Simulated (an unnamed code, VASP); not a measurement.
# HgS: VASP beside the unnamed code, part 2 of 3

Aim: how closely do two programs agree when they are given the same cell, functional and k mesh?

VASP 6.6.1 and the unnamed code.

So far: The starting structure; VASP: electric field gradients, LDA.

## (3) the unnamed code: electric field gradients, LDA

Level of this step: the unnamed code beside VASP: Kohn-Sham DFT, plane waves, LDA (unnamed code).

The unnamed code runs on its default PAW (the set named soft_2) files.

The same cell, functional (in two slightly different forms), mesh and smearing now go to the unnamed code, which takes its cutoff from its data sets.

File input.yaml:

```yaml
crystal:
  lattice:
    - [4.4307081365, 0.0, 0.0]
    - [-2.2153540683, 3.837105803, 0.0]
    - [0.0, 0.0, 9.745591]
  atoms:
    - { symbol: Hg, position: [0.231062566, 0.0, 0.66666667] }
    - { symbol: Hg, position: [0.768937434, 0.768937434, 0.0] }
    - { symbol: Hg, position: [0.0, 0.231062566, 0.33333333] }
    - { symbol: S, position: [0.552578137, 0.0, 0.16666667] }
    - { symbol: S, position: [0.447421863, 0.447421863, 0.5] }
    - { symbol: S, position: [0.0, 0.552578137, 0.83333333] }
hamiltonian:
  xc: lda
  pseudopotentials: { kind: paw }
kpoints:
  mp_grid: { grid: [9, 9, 4] }
scf:
  occupations: { method: fermi_dirac, width: 0.05 }
  n_extra_bands: 5
output:
  forces: true
  stress: true
  eigenvalues: true
  efg: {}
  write_density: true
  write_potential: true
  elf: true
  volumetric_format: npy
```

The run is started by

```
$ dft run input.yaml --threads 4 --pin off --max-ram 9216MiB --backend cpu --events-out ev --progress --plain --runs-dir out
```

Numbers of over 12 decimals in the logs are rounded to 6 here.

Log:

```text
scf.n_extra_bands = 5 over 39 filled bands (N_el = 78.0): the run solves 44 bands
Hg: output.efg is read without spin–orbit coupling, which moves field gradients at and beside such atoms by some per cent and up to a factor of two; PAW files take it under magnetization.noncollinear and magnetization.spin_orbit
Engine: dft, aarch64-unknown-linux-gnu
Pseudopotentials: kind: paw
Pseudopotential: Hg, paw, valence charge 20, recommended cutoff 420 eV (normal), Hg.paw
Pseudopotential: S, paw, valence charge 6, recommended cutoff 420 eV (normal), S.paw
Functional definition: SPW92
  exchange = slater_x
  correlation = pw_c
Crystal: 6 atoms, lattice volume = 165.686 Å³
Basis set: ecut = 420 eV, 3267 PW (Γ)
Bands: 44, of which v1, the nominal top of the filled ones, is band 39 counted from 1 (38 counted from 0)
Symmetry: 6 space group operations
Space group: P3221 (ITA 154), of the structure as read, at distance tolerance 5.5e-5 Å
k-points: 43 of 324 (time reversal used)
Non-local potential: Hg, projectors of the file, l = 0: 3, l = 1: 2, l = 2: 2, l = 3: 1
Non-local potential: S, projectors of the file, l = 0: 2, l = 1: 2, l = 2: 2
PAW form: soft (Blöchl's): semilocal exchange-correlation on the pseudo side does not see the compensation charge
PAW frozen core: Hg, regenerated for the run's functional, and the local potential with it (the file was generated under x = pbe(κ = 0.804, μ = 0.219515), c = pbe(β = 0.066725))
PAW frozen core: S, regenerated for the run's functional, and the local potential with it (the file was generated under x = pbe(κ = 0.804, μ = 0.219515), c = pbe(β = 0.066725))
PAW one-centre angular grid: Hg, 590 points (default); XC on 64 Gauss nodes
PAW one-centre angular grid: S, 110 points (default); XC on 64 Gauss nodes
Initial density: superposition of atomic densities (neutral atoms: chi_scale 0, normalization atom), corrected by the library's trained network
Initial wavefunctions: pseudopotential atomic-orbital guess
Functional: x = slater, c = lda
SCF iter   1: F=—  HF=-43176.435890 eV  |F-HF|=—  |Δ(HF+E_count)|=         —  Δρ=5.48e-3  dr2=5.73e-2  ethr=1.77e-3  ⟨swp⟩=6.4  Hψ=7499  notcnv=0
preconditioner: auto → Resta (q_TF=auto, 2.406 Å⁻¹)  ε∞=6.6  [insulator: Δε(μ)=1.675 eV  Ē_g=8.932 eV  σ=0.050 eV  W_gap=1.00  n_scr=36 (ndim 8)  ℏωp=21.2 eV  f_vac=0.082  D(μ)=0.00/eV (n_scr^D=0)  ε∞_Penn≈6.6]
SCF iter   2: F=—  HF=-43176.422012 eV  |F-HF|=—  |Δ(HF+E_count)|=   1.39e-2  Δρ=2.86e-3  dr2=1.53e-2  ethr=7.34e-5  ⟨swp⟩=1.3  Hψ=2256  notcnv=0  defer=1
SCF iter   3: F=—  HF=-43176.417453 eV  |F-HF|=—  |Δ(HF+E_count)|=   4.56e-3  Δρ=4.66e-4  dr2=5.23e-4  ethr=1.96e-5  ⟨swp⟩=2.0  Hψ=2234  notcnv=0  defer=2
SCF iter   4: F=—  HF=-43176.417463 eV  |F-HF|=—  |Δ(HF+E_count)|=   1.04e-5  Δρ=1.82e-4  dr2=6.10e-5  ethr=6.71e-7  ⟨swp⟩=2.5  Hψ=3054  notcnv=0  defer=2
SCF iter   5: F=—  HF=-43176.417494 eV  |F-HF|=—  |Δ(HF+E_count)|=   3.06e-5  Δρ=5.55e-5  dr2=6.95e-6  ethr=7.82e-8  ⟨swp⟩=2.0  Hψ=3043  notcnv=0  defer=2
SCF iter   6: F=—  HF=-43176.417496 eV  |F-HF|=—  |Δ(HF+E_count)|=   2.03e-6  Δρ=1.28e-5  dr2=3.52e-7  ethr=8.91e-9  ⟨swp⟩=2.8  Hψ=3285  notcnv=0  defer=2
SCF iter   7: F=-43176.417496 eV  HF=-43176.417496 eV  |F-HF|=5.15e-9  |Δ(HF+E_count)|=   1.94e-7  Δρ=2.64e-6  dr2=1.59e-8  ethr=1.28e-10  ⟨swp⟩=11.8  Hψ=12474  notcnv=0
SCF 1 converged in 7 iterations: F = -43176.417496 eV  dr2 = 1.59e-8
  greatest PAW one-centre occupation: 1.000 electrons in one spin orbital (limit 2), on the Hg atom at site 2 (counted from 0), in its partial waves of l = 0
SCF converged after 7 iterations
Free energy (F): -43176.417496 eV
Harris-Foulkes:  -43176.417496 eV  (|F-HF|=5.15e-9)
Internal energy: -43176.417496 eV  (E = F + TS)
E sigma→0 (E₀):  -43176.417496 eV
Fermi energy:    7.133924 eV
--- Per-component energies (eV) ---
  E_band       = -1614.733109
  E_kinetic    = 2125.479501
  E_local      = -10713.641508  (includes V_loc(G=0)·N_el)
  E_nonlocal   = 329.690696
  E_hartree    = 4522.173181
  E_xc         = -940.637573
  E_vxc        = -1042.702885  (∫ρ·V_xc dr)
  E_paw        = -30670.945395  (= ΣΔE_a)
  E_vpaw       = -1357.905181  (= ΣTr[D̂ρ^β])
  E_aug_tail   = 0.002506  (compensation charges beyond the density's cutoff)
  E_ewald      = -7830.726776
  E_core_change = 2.187871  (= ΣΔE_core)
  E_smearing   = -0.000000  (= −TS)
  E_closure    = -0.000000  (closes the sum)
  Σ components = -43176.417496   (vs F -43176.417496, Δ=0.00e0)
--- Forces (eV/Å), atoms counted from 1 ---
  atom   1  Hg    -0.01244425    -0.00000000    -0.00000000
  atom   2  Hg     0.00622212     0.01077703    -0.00000000
  atom   3  Hg     0.00622212    -0.01077703     0.00000000
  atom   4  S      0.24844326     0.00000000     0.00000000
  atom   5  S     -0.12422163    -0.21515818    -0.00000000
  atom   6  S     -0.12422163     0.21515818    -0.00000000
  max |Σ_I F_I| component: 9.25e-17 eV/Å
--- Stress (GPa, compression-positive) ---
       -3.698199      -0.000000       0.000000
       -0.000000      -3.698199       0.000000
        0.000000       0.000000      -4.556510
  P = ⅓ Tr σ = -3.9843 GPa (-39.843 kbar)
--- PAW observables at the nuclei: V_zz in 10²¹ V/m², potentials from the cell's mean, atoms counted from 1 ---
  atom   1  Hg V_zz =   -56.931268   η = 0.0363   by run symmetry: allowed
            electrostatic potential = -16786.834368 V   contact ρ = none
  atom   2  Hg V_zz =   -56.931268   η = 0.0363   by run symmetry: allowed
            electrostatic potential = -16786.834368 V   contact ρ = none
  atom   3  Hg V_zz =   -56.931268   η = 0.0363   by run symmetry: allowed
            electrostatic potential = -16786.834368 V   contact ρ = none
  atom   4  S  V_zz =   -15.872836   η = 0.4009   by run symmetry: allowed
            electrostatic potential = -1633.738367 V   contact ρ = none
  atom   5  S  V_zz =   -15.872836   η = 0.4009   by run symmetry: allowed
            electrostatic potential = -1633.738367 V   contact ρ = none
  atom   6  S  V_zz =   -15.872836   η = 0.4009   by run symmetry: allowed
            electrostatic potential = -1633.738367 V   contact ρ = none
--- Band table (eV; the first three rows and the last of 43) ---
  k-point 0: bands = [... 35 lower, 4.9524, 6.1099, 6.1736, 6.1736, 7.9220, 9.5429, 9.5429, 10.7696, ... 1 higher]
  k-point 1: bands = [... 35 lower, 4.9965, 6.1253, 6.1460, 6.2109, 8.1429, 9.2826, 9.3202, 10.7458, ... 1 higher]
  k-point 2: bands = [... 35 lower, 5.0293, 6.1035, 6.2023, 6.2023, 8.6904, 8.6904, 9.1727, 10.7965, ... 1 higher]
  k-point 42: bands = [... 35 lower, 4.3979, 4.8877, 4.8877, 5.6137, 9.2500, 9.6268, 9.6268, 10.8784, ... 1 higher]
```

Run time: 9 s. Hardware: 4 threads of Arm Neoverse V2, shared host; peak memory 0.55 GiB.

Reading the cycles: dr2 is the Hartree energy of the density residual (eV), the measure of convergence; HF is the Harris–Foulkes estimate of the energy, which meets the free energy F at convergence.

The run ends at a pressure of -3.98 GPa, with forces up to 0.25 eV/Å.

## (4) Differences

Known differences besides the PAW data sets themselves: the two LDA forms differ slightly; the unnamed code adds the response of the frozen cores to the gradients, VASP leaves it out; the data sets hold 78 valence electrons in the unnamed code (default PAW (the set named soft_2) files) and 54 in VASP; the cutoff is 420 eV in the unnamed code and 400 eV in VASP. Total energies have different zeros and are not compared.

Compared:

```tsv
quantity	unnamed code	VASP	difference
pressure (GPa)	-3.98	-3.29	-0.69
gap on the k mesh (eV)	1.711	1.731	-0.020
Vzz at Hg1 (V/Å²)	-569.3	-781.0	+211.7
Vzz at Hg2 (V/Å²)	-569.3	-781.0	+211.7
Vzz at Hg3 (V/Å²)	-569.3	-781.0	+211.7
Vzz at S4 (V/Å²)	-158.7	-153.2	-5.5
Vzz at S5 (V/Å²)	-158.7	-153.2	-5.5
Vzz at S6 (V/Å²)	-158.7	-153.2	-5.5
```

Forces (eV/Å; atoms numbered as in POSCAR):

```tsv
atom	unnamed code x, y, z	VASP x, y, z
Hg1	-0.012, 0.000, 0.000	-0.002, 0.000, 0.000
Hg2	0.006, 0.011, 0.000	0.001, 0.002, 0.000
Hg3	0.006, -0.011, 0.000	0.001, -0.002, 0.000
S4	0.248, 0.000, 0.000	0.073, 0.000, 0.000
S5	-0.124, -0.215, 0.000	-0.037, -0.063, 0.000
S6	-0.124, 0.215, 0.000	-0.037, 0.063, 0.000
```

The forces differ by 72 meV/Å r.m.s., which is 240.3 % of the r.m.s. force of 0.03 eV/Å (both taken over all components).

## (5) What moves the difference

The difference is large enough to ask for its cause, so further runs change the set-up of one program at a time, as the table lists.

```tsv
run	r.m.s. force difference (meV/Å)
as above	72
cores kept as stored, as VASP does, whose cores stay as stored	66
The unnamed code's larger PAW set (cutoff 1000 eV)	71
```

Wall times of the further runs, in the table's order: the unnamed code 8.6 s and the unnamed code 19 s, on 4 threads of Arm Neoverse V2, shared host.

## (6) VASP: electric field gradients, PBE

Field gradients test the density near the nuclei, where the PAW reconstruction matters most.

File INCAR:

```
SYSTEM = HgS
PREC = Accurate
ENCUT = 400
EDIFF = 1E-07
NELM = 100
ISMEAR = -1
SIGMA = 0.05
LREAL = .FALSE.
ALGO = Normal
GGA = PE
NBANDS = 33
LORBIT = 11
LWAVE = .FALSE.
LCHARG = .FALSE.
KPAR = 2
LEFG = .TRUE.
ICORELEVEL = 1
LASPH = .TRUE.
```

File POSCAR:

```
HgS
1.0
    4.4307081365      0.0000000000      0.0000000000
   -2.2153540683      3.8371058030      0.0000000000
    0.0000000000      0.0000000000      9.7455910000
Hg S
3 3
Direct
    0.2310625660      0.0000000000      0.6666666700
    0.7689374340      0.7689374340      0.0000000000
    0.0000000000      0.2310625660      0.3333333300
    0.5525781370      0.0000000000      0.1666666700
    0.4474218630      0.4474218630      0.5000000000
    0.0000000000      0.5525781370      0.8333333300
```

File KPOINTS:

```
Automatic mesh
0
Gamma
9 9 4
0 0 0
```

PAW data sets: Hg and S (PBE family, release 64).

The run is started by

```
$ mpirun -np 2 vasp_std
```

Log:

```text
[banner, memory and clock lines left out]
running    2 mpi-ranks, on    1 nodes
[...]
LDA part: xc-table for (Slater+PW92), standard interpolation
 POSCAR, INCAR and KPOINTS ok, starting setup
[...]
entering main loop
       N       E                     dE             d eps       ncg     rms          rms(c)
DAV:   1     0.340321048217E+03    0.34032E+03   -0.21978E+04  2838   0.120E+03
DAV:   2     0.487847371295E+01   -0.33544E+03   -0.32692E+03  3204   0.317E+02
DAV:   3    -0.153156772528E+02   -0.20194E+02   -0.20076E+02  3406   0.763E+01
DAV:   4    -0.155749400753E+02   -0.25926E+00   -0.25892E+00  3204   0.891E+00
[...]
DAV:  15    -0.136680752420E+02   -0.20570E-06   -0.27511E-06  3330   0.862E-03    0.272E-03
DAV:  16    -0.136680751334E+02    0.10860E-06   -0.16877E-07  1791   0.293E-03    0.150E-03
DAV:  17    -0.136680750576E+02    0.75757E-07   -0.25455E-08  1488   0.968E-04
ion   1
     0.0000000    -0.0000000     9.5138551    -2.4647411    -0.0000000     4.7685643
[...]
0.0000000   -55.4875766    51.8530261   -36.6681577   -89.8120757    32.0357673
     0.0000369   -55.4874174    51.8528769   -36.6680519   -89.8118174    32.0356753
     0.0000508   -55.4873206    51.8527863   -36.6679877   -89.8116605    32.0356195
     0.0000700   -55.4871598    51.8526358   -36.6678809   -89.8113997    32.0355266
     0.0000964   -55.4868946    51.8523875   -36.6677048   -89.8109696    32.0353735

ion   6
     0.0000000     3.3982342     3.0972605    -2.1123021     5.3646125     1.9619714
     0.0000369     3.3982342     3.0972605    -2.1123021     5.3646125     1.9619714
     0.0000508     3.3982342     3.0972605    -2.1123021     5.3646125     1.9619714
     0.0000700     3.3982342     3.0972604    -2.1123021     5.3646124     1.9619714
     0.0000964     3.3982341     3.0972604    -2.1123021     5.3646123     1.9619714

     0.0000000    55.4875766    51.8530261   -36.6681577    89.8120757    32.0357673
     0.0000369    55.4874174    51.8528769   -36.6680519    89.8118174    32.0356753
     0.0000508    55.4873206    51.8527863   -36.6679877    89.8116605    32.0356195
     0.0000700    55.4871598    51.8526358   -36.6678809    89.8113996    32.0355266
     0.0000964    55.4868946    51.8523875   -36.6677048    89.8109696    32.0353735

   1 F= -.13668075E+02 E0= -.13668075E+02  d E =-.535458E-09
```

OUTCAR, selected parts (step 6):

```text
  Total        0.8778546      0.8778546      1.3202140     -0.0000000      0.0000000      0.0000000
  in kB        8.4888341      8.4888341     12.7664400     -0.0000000      0.0000000      0.0000000
  external PRESSURE =       9.9147028 kB  Pullay stress =       0.0000000 kB

 POSITION                                       TOTAL-FORCE (eV/Angst)
 -----------------------------------------------------------------------------------
      1.02377      0.00000      6.49706         0.009980     -0.000000      0.000000
      1.70347      2.95049      0.00000        -0.004990     -0.008643      0.000000
     -0.51189      0.88661      3.24853        -0.004990      0.008643      0.000000
      2.44831      0.00000      1.62427        -0.216528     -0.000000      0.000000
      0.99120      1.71681      4.87280         0.108264      0.187519      0.000000
     -1.22416      2.12030      8.12133         0.108264     -0.187519     -0.000000
 -----------------------------------------------------------------------------------
    total drift:                               -0.000005      0.000044     -0.000000

  FREE ENERGIE OF THE ION-ELECTRON SYSTEM (eV)
  ---------------------------------------------------
  free  energy   TOTEN  =       -13.6680750576 eV

  energy  without entropy=      -13.6680750571  energy(sigma->0) =      -13.66807506

[... 2 parts as in an earlier step ...]

[... 1 further part left out ...]
[key lines of the parts left out:]
E-fermi :   1.8800
```

The run ends at a pressure of 0.99 GPa, with forces up to 0.22 eV/Å.

## (7) the unnamed code: electric field gradients, PBE

The same cell, functional, mesh and smearing now go to the unnamed code, which takes its cutoff from its data sets.

Edit input.yaml of step 3 so:

```diff
@@ -13,3 +13,3 @@
 hamiltonian:
-  xc: lda
+  xc: pbe
   pseudopotentials: { kind: paw }
```

The run is started by

```
$ dft run input.yaml --threads 4 --pin off --max-ram 9216MiB --backend cpu --events-out ev --progress --plain --runs-dir out
```

Log:

```text
[...]
Crystal: 6 atoms, lattice volume = 165.686 Å³
Basis set: ecut = 420 eV, 3267 PW (Γ), exchange–correlation on 60×60×144 points (8 copies of the dense FFT grid, shifted against one another)
Bands: 44, of which v1, the nominal top of the filled ones, is band 39 counted from 1 (38 counted from 0)
Symmetry: 6 space group operations
[...]
k-point 0: bands = [... 35 lower, 5.2583, 6.3879, 6.4542, 6.4542, 8.3518, 10.0317, 10.0317, 11.2232, ... 1 higher]
  k-point 1: bands = [... 35 lower, 5.3028, 6.4043, 6.4251, 6.4923, 8.5749, 9.7269, 9.8513, 11.1652, ... 1 higher]
  k-point 2: bands = [... 35 lower, 5.3408, 6.3817, 6.4831, 6.4831, 9.1252, 9.1252, 9.7118, 11.2117, ... 1 higher]
  k-point 42: bands = [... 35 lower, 4.7290, 5.2280, 5.2280, 5.9398, 9.6774, 10.0492, 10.0492, 11.3763, ... 1 higher]
[key lines of the parts left out:]
SCF converged after 6 iterations
Free energy (F): -44147.464779 eV
Fermi energy:    7.492471 eV
P = ⅓ Tr σ = 0.6417 GPa (6.417 kbar)
```

Elapsed: 9 s, on 4 threads; peak memory 0.6 GiB; 34 s of CPU time.

The run ends at a pressure of 0.64 GPa, with forces up to 0.12 eV/Å.

## (8) Comparison

Compared:

```tsv
quantity	unnamed code	VASP	difference
pressure (GPa)	0.64	0.99	-0.35
gap on the k mesh (eV)	1.859	1.877	-0.018
Vzz at Hg1 (V/Å²)	-602.1	-783.3	+181.2
Vzz at Hg2 (V/Å²)	-602.1	-783.3	+181.2
Vzz at Hg3 (V/Å²)	-602.1	-783.3	+181.2
Vzz at S4 (V/Å²)	-159.3	-156.2	-3.1
Vzz at S5 (V/Å²)	-159.3	-156.2	-3.1
Vzz at S6 (V/Å²)	-159.3	-156.2	-3.1
```

Forces (eV/Å; atoms numbered as in POSCAR):

```tsv
atom	unnamed code x, y, z	VASP x, y, z
Hg1	0.006, 0.000, 0.000	0.010, 0.000, 0.000
Hg2	-0.003, -0.005, 0.000	-0.005, -0.009, 0.000
Hg3	-0.003, 0.005, 0.000	-0.005, 0.009, 0.000
S4	-0.122, 0.000, 0.000	-0.217, 0.000, 0.000
S5	0.061, 0.106, 0.000	0.108, 0.188, 0.000
S6	0.061, -0.106, 0.000	0.108, -0.188, 0.000
```

The forces differ by 39 meV/Å r.m.s., which is 43.6 % of the r.m.s. force of 0.09 eV/Å (both taken over all components).

## (9) Further runs

The difference is large enough to ask for its cause, so further runs change the set-up of one program at a time, as the table lists.

```tsv
run	r.m.s. force difference (meV/Å)
as above	39
cores kept as stored, as VASP does	39
The unnamed code's larger PAW set (cutoff 1000 eV)	37
```

Wall times of the further runs, in the table's order: the unnamed code 5.8 s and the unnamed code 20 s, on 4 threads of Arm Neoverse V2, shared host.

(Part 2 of 3 ends here.)

[Lines on the potential files, build, host, timing and source positions are cut from VASP's logs without a mark.]

[Logs are printed without paths, hosts, clocks, repeated set-up lines and the standing remarks that a program may print on its own settings, such as how far it seeks lower states.]

[Hosts, paths, dates, database ids (printed as entryN), source tags and the programs' standing remarks are cut or masked in the printed files.]
